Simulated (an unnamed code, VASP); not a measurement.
**Ga14Ge17O55 (amorphous 29Ga2O3-71GeO2 (mol %)) in two plane-wave programs**

Aim: how closely do two programs agree when they are given the same cell, functional and k mesh? Of the first pair: The structure shown is the start of the unnamed-code relaxation below; VASP solves that cell, so the two are compared at the walk's first step.

Main program and level: unnamed code; plane waves, with VASP 6.6.1 beside it; PBE.

### 1. Set-up

The cell holds 86 atoms: 14 Ga, 17 Ge and 55 O. Cell: a = 10.435 Å, b = 10.290 Å, c = 10.198 Å, α = 88.2°, β = 90.3°, γ = 88.3°. As first built, before any earlier steps moved the atoms or strained the cell (in the runner's words): 86 atoms (14 Fe, 17 Ge, 55 O) placed at random at 4.41 g/cm^3, melted at 5000 K for 10 ps at fixed volume with the Morse and Coulomb pair potential with partial charges (Pedone, Malavasi, Menziani, Cormack and Segre, J. Phys. Chem. B 110, 11780 (2006)). Quenched from 5000 K to 300 K at 100 K/ps and fixed volume, held 5 ps, then minimised at fixed cell. Then Fe was replaced by Ga and the cell scaled by 1.006 (the potential has no terms for the new elements, so the cell is a start for a DFT relaxation).

### 2. The unnamed code: relaxation, PBE

The unnamed code runs on its PAW soft_1 files.

The two programs are compared at the cell with which this relaxation starts, whose forces are those of its first step.

input.yaml reads:

```yaml
crystal:
  lattice:
    - [10.43429, 0.15292, -0.02535]
    - [0.15146, 10.288, 0.16124]
    - [-0.02374, 0.16099, 10.1967]
  atoms:
    - { symbol: Ga, position: [0.23096, 0.45353, 0.78939] }
    - { symbol: Ga, position: [0.56174, 0.98442, 0.91079] }
    - { symbol: Ga, position: [0.28392, 0.56841, 0.45395] }
    - { symbol: Ga, position: [0.18912, 0.47464, 0.13784] }
    - { symbol: Ga, position: [0.89664, 0.39794, 0.23787] }
    - { symbol: Ga, position: [0.6392, 0.76246, 0.10247] }
    - { symbol: Ga, position: [0.96741, 0.6251, 0.43814] }
    - { symbol: Ga, position: [0.41774, 0.71945, 0.89643] }
    - { symbol: Ga, position: [0.96037, 0.35663, 0.59881] }
    - { symbol: Ga, position: [0.63824, 0.48501, 0.89102] }
    - { symbol: Ga, position: [0.57855, 0.67042, 0.41511] }
    - { symbol: Ga, position: [0.45736, 0.53939, 0.14481] }
    - { symbol: Ga, position: [0.77674, 0.62547, 0.67257] }
    - { symbol: Ga, position: [0.45806, 0.22264, 0.7526] }
    - { symbol: Ge, position: [0.77675, 0.87386, 0.44068] }
    - { symbol: Ge, position: [0.14196, 0.04537, 0.97947] }
    - { symbol: Ge, position: [0.66061, 0.24106, 0.14251] }
    - { symbol: Ge, position: [0.39382, 0.16549, 0.45016] }
    - { symbol: Ge, position: [0.36819, 0.24071, 0.02109] }
    - { symbol: Ge, position: [0.92115, 0.66831, 0.11291] }
    - { symbol: Ge, position: [0.86856, 0.16108, 0.99005] }
    - { symbol: Ge, position: [0.21478, 0.77819, 0.1391] }
    - { symbol: Ge, position: [0.10242, 0.24067, 0.36233] }
    - { symbol: Ge, position: [0.54661, 0.01181, 0.25264] }
    - { symbol: Ge, position: [0.8492, 0.85414, 0.85435] }
    - { symbol: Ge, position: [0.09646, 0.92554, 0.39552] }
    - { symbol: Ge, position: [0.66927, 0.3407, 0.47125] }
    - { symbol: Ge, position: [0.75518, 0.09594, 0.66795] }
    - { symbol: Ge, position: [0.17845, 0.08401, 0.64785] }
    - { symbol: Ge, position: [0.96552, 0.44784, 0.89565] }
    - { symbol: Ge, position: [0.47345, 0.53166, 0.65488] }
    - { symbol: O, position: [0.90077, 0.57472, 0.28211] }
    - { symbol: O, position: [0.80278, 0.77841, 0.16633] }
    - { symbol: O, position: [0.16298, 0.94154, 0.55402] }
    - { symbol: O, position: [0.05442, 0.44144, 0.73083] }
    - { symbol: O, position: [0.41512, 0.02109, 0.36662] }
    - { symbol: O, position: [0.79894, 0.01932, 0.52181] }
    - { symbol: O, position: [0.95465, 0.75474, 0.95188] }
    - { symbol: O, position: [0.52967, 0.91467, 0.1101] }
    - { symbol: O, position: [0.939, 0.27504, 0.88015] }
    - { symbol: O, position: [0.70013, 0.13326, 0.99267] }
    - { symbol: O, position: [0.54367, 0.38415, 0.75737] }
    - { symbol: O, position: [0.9804, 0.03634, 0.03377] }
    - { symbol: O, position: [0.54041, 0.23132, 0.50013] }
    - { symbol: O, position: [0.85896, 0.03318, 0.79927] }
    - { symbol: O, position: [0.27222, 0.26407, 0.37863] }
    - { symbol: O, position: [0.43986, 0.87983, 0.83628] }
    - { symbol: O, position: [0.13033, 0.6418, 0.48722] }
    - { symbol: O, position: [0.30558, 0.29483, 0.84171] }
    - { symbol: O, position: [0.55898, 0.62812, 0.99148] }
    - { symbol: O, position: [0.34082, 0.68579, 0.07074] }
    - { symbol: O, position: [0.13801, 0.04901, 0.80722] }
    - { symbol: O, position: [0.20167, 0.88774, 0.00681] }
    - { symbol: O, position: [0.96723, 0.33735, 0.41301] }
    - { symbol: O, position: [0.87483, 0.52056, 0.55921] }
    - { symbol: O, position: [0.69613, 0.85661, 0.92921] }
    - { symbol: O, position: [0.57054, 0.63979, 0.24024] }
    - { symbol: O, position: [0.60494, 0.61998, 0.73509] }
    - { symbol: O, position: [0.12924, 0.48325, 0.95326] }
    - { symbol: O, position: [0.30891, 0.53243, 0.2773] }
    - { symbol: O, position: [0.35098, 0.40917, 0.0712] }
    - { symbol: O, position: [0.22536, 0.15824, 0.07157] }
    - { symbol: O, position: [0.09495, 0.65573, 0.15441] }
    - { symbol: O, position: [0.32597, 0.44597, 0.59802] }
    - { symbol: O, position: [0.8974, 0.5027, 0.05705] }
    - { symbol: O, position: [0.8434, 0.25571, 0.13675] }
    - { symbol: O, position: [0.05778, 0.07942, 0.32166] }
    - { symbol: O, position: [0.48284, 0.19213, 0.162] }
    - { symbol: O, position: [0.85355, 0.78494, 0.70053] }
    - { symbol: O, position: [0.71413, 0.36323, 0.3072] }
    - { symbol: O, position: [0.59591, 0.48996, 0.51026] }
    - { symbol: O, position: [0.59995, 0.08577, 0.72955] }
    - { symbol: O, position: [0.62635, 0.87481, 0.35454] }
    - { symbol: O, position: [0.61368, 0.39243, 0.05444] }
    - { symbol: O, position: [0.08464, 0.20827, 0.57193] }
    - { symbol: O, position: [0.80999, 0.50759, 0.82435] }
    - { symbol: O, position: [0.08372, 0.34524, 0.20931] }
    - { symbol: O, position: [0.68344, 0.10887, 0.26762] }
    - { symbol: O, position: [0.43009, 0.6653, 0.51725] }
    - { symbol: O, position: [0.34604, 0.13029, 0.62165] }
    - { symbol: O, position: [0.73452, 0.71409, 0.49687] }
    - { symbol: O, position: [0.94621, 0.83016, 0.4016] }
    - { symbol: O, position: [0.21316, 0.85065, 0.29488] }
    - { symbol: O, position: [0.78357, 0.26674, 0.60366] }
    - { symbol: O, position: [0.45642, 0.13368, 0.91688] }
    - { symbol: O, position: [0.35575, 0.58979, 0.79029] }
kpoints:
  mp_grid: { grid: [1, 1, 1] }
hamiltonian:
  xc: pbe
  pseudopotentials: { kind: paw, paw: { folder: soft_1 } }
scf:
  occupations: { method: fermi_dirac, width: 0.025 }
output:
  forces: true
  eigenvalues: true
  stress: true
relax:
  f_tol: 0.05
  max_steps: 70
```

Command:

```sh
$ dft run input.yaml --threads 4 --pin off --max-ram 8192MiB --backend cpu --events-out ev --progress --plain --runs-dir out
```

Numbers of over 12 decimals in the logs are rounded to 6 here.

Output:

```text
Warning: output.stress: scf.convergence.dr2_threshold = 1e-7 eV (the SCF's general default) is looser than the 8.6e-9 eV advised for a printed stress (1e-10 eV for each atom of the cell: 86). What an SCF threshold leaves in a stress goes as its square root, and in the free energy as the threshold itself, and one threshold admits the most on a small cell: [figures from the program's tests cut] Every solve of this run  [...]
Engine: dft, x86_64-unknown-linux-gnu
Pseudopotentials: kind: paw
Pseudopotential: Ga, paw, valence charge 13, recommended cutoff 420 eV (normal), soft_1/Ga.paw
Pseudopotential: Ge, paw, valence charge 14, recommended cutoff 420 eV (normal), soft_1/Ge.paw
Pseudopotential: O, paw, valence charge 6, recommended cutoff 420 eV (normal), soft_1/O.paw
Functional definition: PBE
  parameter kappa = 0.804
  parameter beta = 0.066725
  exchange = pbe_x(kappa = kappa, mu = beta*pi^2/3)
  correlation = pbe_c(beta = beta)
Crystal: 86 atoms, lattice volume = 1094.081 Å³
Basis set: ecut = 420 eV, 21369 PW (Γ), exchange–correlation on 144×144×144 points (8 copies of the dense FFT grid, shifted against one another)
Bands: 461, of which v1, the nominal top of the filled ones, is band 375 counted from 1 (374 counted from 0)
Symmetry: 1 space group operations
Space group: P1 (ITA 1), of the structure as read, at distance tolerance 1.0e-4 Å
k-points: 1
Non-local potential: Ga, projectors of the file, l = 0: 2, l = 1: 2, l = 2: 3, l = 3: 1
Non-local potential: Ge, projectors of the file, l = 0: 2, l = 1: 2, l = 2: 3, l = 3: 1
Non-local potential: O, projectors of the file, l = 0: 2, l = 1: 2, l = 2: 1
PAW form: soft (Blöchl's): semilocal exchange-correlation on the pseudo side does not see the compensation charge
PAW one-centre angular grid: Ga, 590 points (default); XC on 64 Gauss nodes
PAW one-centre angular grid: Ge, 590 points (default); XC on 64 Gauss nodes
PAW one-centre angular grid: O, 110 points (default); XC on 64 Gauss nodes
Initial density: superposition of atomic densities (chi_scale 0.1, normalization cell, long waves kept (reshape's long-wave potential 0.69 eV rms))
Initial wavefunctions: pseudopotential atomic-orbital guess
Functional: x = pbe(κ = 0.804, μ = 0.219515), c = pbe(β = 0.066725)
SCF iter   1: F=—  HF=-157209.608458 eV  |F-HF|=—  |Δ(HF+E_count)|=         —  Δρ=1.07e-1  dr2=8.18e1  ethr=3.10e-3  ⟨swp⟩=6.0  Hψ=1847  notcnv=0
preconditioner: auto → Resta (q_TF=auto, 2.562 Å⁻¹)  ε∞=3.3  [insulator: Δε(μ)=1.768 eV  Ē_g=20.295 eV  σ=0.025 eV  W_gap=1.00  n_scr=308 (ndim 8)  ℏωp=30.7 eV  f_vac=0.088  D(μ)=0.00/eV (n_scr^D=0)  ε∞_Penn≈3.3]
SCF iter   2: F=—  HF=-157188.503640 eV  |F-HF|=—  |Δ(HF+E_count)|=    2.11e1  Δρ=4.74e-2  dr2=1.42e1  ethr=3.10e-3  ⟨swp⟩=2.0  Hψ=821  notcnv=0  defer=80
SCF iter   3: F=—  HF=-157184.247810 eV  |F-HF|=—  |Δ(HF+E_count)|=    4.26e0  Δρ=1.58e-2  dr2=2.67e0  ethr=1.89e-3  ⟨swp⟩=4.0  Hψ=524  notcnv=0  defer=80
SCF iter   4: F=—  HF=-157183.755431 eV  |F-HF|=—  |Δ(HF+E_count)|=   4.92e-1  Δρ=5.16e-3  dr2=2.54e-1  ethr=3.56e-4  ⟨swp⟩=2.0  Hψ=771  notcnv=0  defer=82
SCF iter   5: F=—  HF=-157183.830018 eV  |F-HF|=—  |Δ(HF+E_count)|=   7.46e-2  Δρ=3.33e-3  dr2=9.93e-2  ethr=3.39e-5  ⟨swp⟩=3.0  Hψ=675  notcnv=0  defer=82
SCF iter   6: F=—  HF=-157183.852524 eV  |F-HF|=—  |Δ(HF+E_count)|=   2.25e-2  Δρ=1.11e-3  dr2=1.42e-2  ethr=1.32e-5  ⟨swp⟩=2.0  Hψ=679  notcnv=0  defer=82
SCF iter   7: F=—  HF=-157183.854227 eV  |F-HF|=—  |Δ(HF+E_count)|=   1.70e-3  Δρ=3.16e-4  dr2=1.96e-3  ethr=1.89e-6  ⟨swp⟩=4.0  Hψ=915  notcnv=0  defer=80
SCF iter   8: F=—  HF=-157183.856064 eV  |F-HF|=—  |Δ(HF+E_count)|=   1.84e-3  Δρ=2.43e-4  dr2=6.04e-4  ethr=2.61e-7  ⟨swp⟩=2.0  Hψ=732  notcnv=0  defer=80
SCF iter   9: F=—  HF=-157183.856172 eV  |F-HF|=—  |Δ(HF+E_count)|=   1.08e-4  Δρ=8.52e-5  dr2=8.57e-5  ethr=8.06e-8  ⟨swp⟩=2.0  Hψ=686  notcnv=0  defer=80
SCF iter  10: F=-157183.856213 eV  HF=-157183.856210 eV  |F-HF|=3.22e-6  |Δ(HF+E_count)|=   3.79e-5  Δρ=2.94e-5  dr2=1.07e-5  ethr=8.33e-9  ⟨swp⟩=12.0  Hψ=2334  notcnv=0
[...]
--- Relaxed structure (9 steps of the walk, 7 accepted, 0 SCFs on fresh bases) ---
  F+E_penalty+E_count = -157183.96165002 eV   max|allowed force component| = 2.143e-2 eV/Å
  atoms:
    - { symbol: Ga, position: [0.231004, 0.454633, 0.788603] }
    - { symbol: Ga, position: [0.555139, 0.978109, 0.904131] }
    - { symbol: Ga, position: [0.285256, 0.565517, 0.452330] }
    - { symbol: Ga, position: [0.191628, 0.474930, 0.138209] }
    - { symbol: Ga, position: [0.896688, 0.401141, 0.239185] }
    - { symbol: Ga, position: [0.636744, 0.762470, 0.103713] }
    - { symbol: Ga, position: [0.966864, 0.624542, 0.439008] }
    - { symbol: Ga, position: [0.412443, 0.718565, 0.898265] }
    - { symbol: Ga, position: [0.960861, 0.355943, 0.599469] }
    - { symbol: Ga, position: [0.638375, 0.486467, 0.891364] }
    - { symbol: Ga, position: [0.577358, 0.670240, 0.414929] }
    - { symbol: Ga, position: [0.464287, 0.532718, 0.142985] }
    - { symbol: Ga, position: [0.774823, 0.625480, 0.672604] }
    - { symbol: Ga, position: [0.460156, 0.223578, 0.751105] }
    - { symbol: Ge, position: [0.774164, 0.874023, 0.436375] }
    - { symbol: Ge, position: [0.143134, 0.044661, 0.980349] }
    - { symbol: Ge, position: [0.662526, 0.243247, 0.144515] }
    - { symbol: Ge, position: [0.393318, 0.165636, 0.451677] }
    - { symbol: Ge, position: [0.367585, 0.239639, 0.018794] }
    - { symbol: Ge, position: [0.921036, 0.670180, 0.112798] }
    - { symbol: Ge, position: [0.872063, 0.166605, 0.994232] }
    - { symbol: Ge, position: [0.214457, 0.775894, 0.141937] }
    - { symbol: Ge, position: [0.102729, 0.240796, 0.360589] }
    - { symbol: Ge, position: [0.545352, 0.015539, 0.247578] }
    - { symbol: Ge, position: [0.848492, 0.854591, 0.853079] }
    - { symbol: Ge, position: [0.095476, 0.924701, 0.397032] }
    - { symbol: Ge, position: [0.668016, 0.338570, 0.472741] }
    - { symbol: Ge, position: [0.755663, 0.093731, 0.667210] }
    - { symbol: Ge, position: [0.179381, 0.082263, 0.648793] }
    - { symbol: Ge, position: [0.967322, 0.449187, 0.896186] }
    - { symbol: Ge, position: [0.473354, 0.532376, 0.655365] }
    - { symbol: O, position: [0.898363, 0.576907, 0.283004] }
    - { symbol: O, position: [0.800632, 0.780829, 0.165195] }
    - { symbol: O, position: [0.161817, 0.939764, 0.555619] }
    - { symbol: O, position: [0.054650, 0.441697, 0.730910] }
    - { symbol: O, position: [0.414972, 0.023933, 0.363774] }
    - { symbol: O, position: [0.795997, 0.018354, 0.519026] }
    - { symbol: O, position: [0.955225, 0.756405, 0.952530] }
    - { symbol: O, position: [0.526734, 0.916107, 0.106746] }
    - { symbol: O, position: [0.946783, 0.275722, 0.884555] }
    - { symbol: O, position: [0.704384, 0.144682, 0.990947] }
    - { symbol: O, position: [0.544607, 0.384437, 0.760183] }
    - { symbol: O, position: [0.982058, 0.037546, 0.035100] }
    - { symbol: O, position: [0.537970, 0.232900, 0.502840] }
    - { symbol: O, position: [0.861283, 0.031042, 0.796617] }
    - { symbol: O, position: [0.270711, 0.266349, 0.381474] }
    - { symbol: O, position: [0.432256, 0.877446, 0.832955] }
    - { symbol: O, position: [0.129922, 0.637263, 0.487137] }
    - { symbol: O, position: [0.305921, 0.294101, 0.839863] }
    - { symbol: O, position: [0.559170, 0.630829, 0.990296] }
    - { symbol: O, position: [0.339705, 0.681425, 0.071725] }
    - { symbol: O, position: [0.141443, 0.047041, 0.808469] }
    - { symbol: O, position: [0.202520, 0.886107, 0.00987362] }
    - { symbol: O, position: [0.965948, 0.336690, 0.412739] }
    - { symbol: O, position: [0.874471, 0.520391, 0.559346] }
[...]
- { symbol: O, position: [0.428165, 0.664839, 0.516324] }
    - { symbol: O, position: [0.346256, 0.127828, 0.622006] }
    - { symbol: O, position: [0.732020, 0.715965, 0.496646] }
    - { symbol: O, position: [0.945824, 0.830102, 0.400685] }
    - { symbol: O, position: [0.213804, 0.847271, 0.298156] }
    - { symbol: O, position: [0.783197, 0.264764, 0.604405] }
    - { symbol: O, position: [0.460552, 0.134006, 0.915656] }
    - { symbol: O, position: [0.354014, 0.589991, 0.790327] }
```

It took 92 s on 4 threads of AMD EPYC 9R14 (Zen 4), shared host; peak memory 1.8 GiB.

(Part 1 of 3 ends here.)

[Lines on the potential files, build, host, timing and source positions are cut from VASP's logs without a mark.]

[Logs are printed without paths, hosts, clocks, repeated set-up lines and the standing remarks that a program may print on its own settings, such as how far it seeks lower states.]

[Hosts, paths, dates, database ids (printed as entryN), source tags and the programs' standing remarks are cut or masked in the printed files.]

[VASP runs that did not converge can be left out without a line of their own.]
